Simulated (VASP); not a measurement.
# Sb2H8PtO4F12 (P1) in VASP: a series of runs, part 2 of 2

VASP 6.6.1.

### Step 3. Single point, PBE

INCAR

```
SYSTEM = Sb2H8PtO4F12
PREC = Accurate
ENCUT = 520
EDIFF = 1E-6
ISMEAR = -1
SIGMA = 0.05
LREAL = Auto
LASPH = .TRUE.
NELM = 100
ALGO = Normal
ISIF = 2
LWAVE = .FALSE.
LCHARG = .TRUE.
GGA = PE
LELF = .TRUE.
LVHAR = .TRUE.
NBANDS = 87
```

KPOINTS

```
regular mesh
0
G
  2 1 1
  0 0 0
```

POSCAR

```
Sb2H8PtO4F12
1.0
    5.0639660000      0.0000000000      0.0000000000
    1.9327960000      7.6468830000      0.0000000000
    0.9353400000      2.8930220000      8.0697540000
Sb H Pt O F
2 8 1 4 12
Direct
    0.3678934484      0.3336516176      0.3039745697
    0.7037284539      0.6520124450      0.6957213318
    0.5527863290      0.8288957451      0.1559031415
    0.8472910350      0.7127481768      0.2062888162
    0.1211895659      0.8084159355      0.2913347792
    1.0206001660      0.0466888715      0.2706773961
   -0.0601477822      1.0378376766      0.6954239249
    0.6785505724      0.1819169190      0.7310012176
    0.2215713680      0.2879095448      0.7929733670
    0.2247377709      0.2473258139      0.9932273028
   -0.0722676024      0.0120457471      0.0086371902
    0.7501244114      0.7986224113      0.1191238295
    0.1254372725      0.9494997655      0.2228072876
    0.8021789650      0.0612947009      0.7829482782
    0.1877860566      0.2010904272      0.9104614589
    0.0974280696      0.3573311350      0.1493354073
    0.5850401473      0.4558423199      0.1522722998
    0.6041342223      0.1103071397      0.2671580819
    0.1323691281      0.6000935924      0.2869852043
    0.5509989160      0.6901504100      0.4813653551
    0.1529825497      0.1609707966      0.4510422499
    0.9402654860      0.8262634182      0.5571545304
    0.5076680670      0.3359163517      0.4977103391
    1.0513744447      0.4499063524      0.6393379526
    0.4284598968      0.8788422023      0.6848535903
    0.5230281866      0.4386999456      0.8224662115
    0.8434067682      0.6469122689      0.8865945604
```

Potentials or basis: VASP PAW PBE potentials, release 64 (Sb, H, Pt, O, F).

Started as:

```sh
> cat potpaw_PBE.64/Sb/POTCAR potpaw_PBE.64/H/POTCAR potpaw_PBE.64/Pt/POTCAR potpaw_PBE.64/O/POTCAR potpaw_PBE.64/F/POTCAR > POTCAR
> mpirun -np 1 vasp_std > vasp.out
```

OUTCAR:

```text
SYSTEM = Sb2H8PtO4F12
   PREC = Accurate
   ENCUT = 520
   EDIFF = 1E-6
   ISMEAR = -1
   LREAL = Auto
   LASPH = .TRUE.
   NELM = 100
   ISIF = 2
   GGA = PE

 ion  position               nearest neighbor table
   1  0.368  0.334  0.304-  17 1.78  23 1.89  16 1.95  21 1.96  18 1.98  19 2.11
   2  0.704  0.652  0.696-  27 1.84  25 1.96  20 1.98  22 2.02  26 2.03  24 2.20
   3  0.553  0.829  0.156-  12 1.01
   4  0.847  0.713  0.206-  12 0.91
   5  0.121  0.808  0.291-  13 1.06
   6  0.021  0.047  0.271-  13 1.01
   7  0.940  0.038  0.695-  14 1.01
   8  0.679  0.182  0.731-  14 0.98
   9  0.222  0.288  0.793-  15 1.03
  10  0.225  0.247  0.993-  15 0.96
  11  0.928  0.012  0.009-  14 1.99  12 1.99  13 2.04  15 2.12
  12  0.750  0.799  0.119-   4 0.91   3 1.01  11 1.99
  13  0.125  0.949  0.223-   6 1.01   5 1.06  11 2.04
  14  0.802  0.061  0.783-   8 0.98   7 1.01  11 1.99
  15  0.188  0.201  0.910-  10 0.96   9 1.03  11 2.12
  16  0.097  0.357  0.149-   1 1.95
  17  0.585  0.456  0.152-   1 1.78
  18  0.604  0.110  0.267-   1 1.98
  19  0.132  0.600  0.287-   1 2.11
  20  0.551  0.690  0.481-   2 1.98
  21  0.153  0.161  0.451-   1 1.96
  22  0.940  0.826  0.557-   2 2.02
  23  0.508  0.336  0.498-   1 1.89
  24  0.051  0.450  0.639-   2 2.20
  25  0.428  0.879  0.685-   2 1.96
  26  0.523  0.439  0.822-   2 2.03
  27  0.843  0.647  0.887-   2 1.84

  LATTYP: Found a triclinic cell.
 ALAT       =    11.2087052631
 B/A-ratio  =     0.4517886661
 C/A-ratio  =     1.7752698652
 COS(alpha) =     0.0132188008
 COS(beta)  =     0.6332060200
 COS(gamma) =     0.7311402885

  Lattice vectors:

 A1 = (  -8.1951360000,   7.6468830000,   0.0000000000)
 A2 = (  -5.0639660000,   0.0000000000,   0.0000000000)
 A3 = (  -0.2630340000,  18.1867880000,   8.0697540000)

Analysis of symmetry for initial positions (statically):
=====================================================================
[... 180 lines left out ...]
   LEPSILON=     F    determine dielectric tensor
   LRPA    =     F    only Hartree local field effects (RPA)
 non-spin polarized calculation
  energy-cutoff  :      520.00
  volume of cell :      312.49
 maximum number of plane-waves:      8439
 NGX is ok and might be reduce to    40
   NGX = 19   NGY = 29   NGZ = 33

 number of electron     135.9999991 magnetization

 Free energy of the ion-electron system (eV)
  ---------------------------------------------------
  ext. energy  EPLUGINS =         0.00000000
  ---------------------------------------------------
  free energy    TOTEN  =      -124.07287864 eV

  energy without entropy =     -124.07287741  energy(sigma->0) =     -124.07287802

 E-fermi :   0.9097     XC(G=0):  -8.7128

 val. band max:        0.1930576893   @ k =   0.0000   0.0000   0.0000
 cond. band min:       1.6116919493   @ k =   0.0000   0.0000   0.0000
 fundamental gap:      1.4186342600
 Fermi energy:         0.9097260940

 k-point     1 :       0.0000    0.0000    0.0000
  band No.  band energies     occupation
      1     -24.0360      2.00000
      2     -23.1626      2.00000
      3     -23.0767      2.00000
      4     -22.8596      2.00000
      5     -22.6240      2.00000
      6     -22.3748      2.00000
[... 72 lines left out ...]
     79       8.2845      0.00000
     80       8.4457      0.00000

 k-point     2 :       0.5000   -0.0000    0.0000
  band No.  band energies     occupation
      1     -23.9643      2.00000
      2     -23.1658      2.00000
      3     -23.0638      2.00000
      4     -22.9199      2.00000
      5     -22.6337      2.00000
      6     -22.3697      2.00000
[... 72 lines left out ...]
     79       7.9764      0.00000
     80       8.2563      0.00000
 [bands above 80 left out]

------------------------ aborting loop because EDIFF is reached ----------------------------------------

  FORCE on cell =-STRESS in cart. coord.  units (eV):
  Direction    XX          YY          ZZ          XY          YZ          ZX
  --------------------------------------------------------------------------------------
  -------------------------------------------------------------------------------------
  Total        0.4005311     -9.5151507      6.2573846      2.3815098      0.7658542      5.4777644
  in kB        2.0535783    -48.7854965     32.0824780     12.2103310      3.9266407     28.0852573
  external PRESSURE =      -4.8831467 kB  Pullay stress =       0.0000000 kB

 VOLUME and BASIS-vectors are now :
 -----------------------------------------------------------------------------
  energy-cutoff  :      520.00
  volume of cell :      312.49
      direct lattice vectors                 reciprocal lattice vectors
     5.063966000  0.000000000  0.000000000     0.197473680 -0.049912669 -0.004994772
     1.932796000  7.646883000  0.000000000     0.000000000  0.130772238 -0.046882093
     0.935340000  2.893022000  8.069754000     0.000000000  0.000000000  0.123919515

 POSITION                                       TOTAL-FORCE (eV/Angst)
 -----------------------------------------------------------------------------------
      2.79220      3.43080      2.45300        -3.901249     -1.438521      2.545014
      5.47460      6.99860      5.61430         0.124108     -0.758221     -3.856232
      4.54720      6.78950      1.25810         1.233007     -0.134000     -0.392468
      5.86120      6.04710      1.66470         2.146457     -2.333970      3.597563
      2.44870      7.02470      2.35100         0.426856      2.058213     -0.398563
      0.44773      1.14010      2.18430         0.182861     -1.252828      0.542964
[... 19 lines left out ...]
      4.26580      5.73410      6.63710         1.070681      1.120031     -0.991130
      6.35060      7.51180      7.15460         0.641103     -0.050898      0.857089
 -----------------------------------------------------------------------------------
    total drift:                                0.020041     -0.013163     -0.014408

  FREE ENERGIE OF THE ION-ELECTRON SYSTEM (eV)
  ---------------------------------------------------
  free  energy   TOTEN  =      -124.0728786361 eV

  energy  without entropy=     -124.0728774064  energy(sigma->0) =     -124.07287802
```

Wall time 93 s (1 thread of Intel Xeon Platinum 8488C (Sapphire Rapids), shared host); peak memory 0.4 GiB.

Results:

| Item | Value |
| --- | --- |
| Free energy | -124.0729 eV |
| Pressure | -0.5 GPa |
| Largest force | 6.330 eV/Å |
| Band gap on the k mesh | 1.42 eV, direct |

Forces on the atoms (eV/Å):
```
Sb  -3.901 -1.439  2.545
Sb   0.124 -0.758 -3.856
H    1.233 -0.134 -0.392
H    2.146 -2.334  3.598
H    0.427  2.058 -0.399
H    0.183 -1.253  0.543
H   -0.292  0.261  0.726
H    0.160 -0.094  0.018
H   -1.253  0.074  0.904
H    0.184  0.875  0.458
Pt   2.793  0.394 -0.476
O   -4.445  2.822 -3.515
O   -0.794 -0.996  0.325
O   -0.382 -0.288 -1.361
O   -0.352 -1.398 -0.734
F    0.810 -0.189 -0.112
F    2.269  1.426 -2.354
F   -0.367  1.089  0.404
F    0.712 -1.294  0.610
F    0.484 -0.292  1.026
F    0.270  0.743 -0.325
F   -0.945 -0.652  1.043
F    0.579 -0.238  0.049
F   -1.587  1.664  0.618
F    0.233 -1.116  0.792
F    1.071  1.120 -0.991
F    0.641 -0.051  0.857
```

Levels at points of the mesh, in eV from the valence-band top:
```csv
k point,band 64,band 65,band 66,band 67,band 68,band 69,band 70,band 71,band 72,band 73
"(0.00, 0.00, 0.00)",-1.88,-0.64,-0.31,-0.18,0.00,1.42,2.23,2.71,5.27,6.30
"(0.50, 0.00, 0.00)",-1.94,-0.59,-0.36,-0.23,-0.06,1.91,2.35,2.66,5.61,5.96
```

Caveat: the k mesh is coarse (spacing up to 0.87 Å⁻¹), so the values aren't converged; spin-orbit coupling is left out, which moves the levels of the heavy elements; an odd mesh through Γ misses points on the zone boundary, where band edges often lie; forces of over 1 eV/Å show positions far from the minimum, so gaps and moduli don't describe the material at rest.
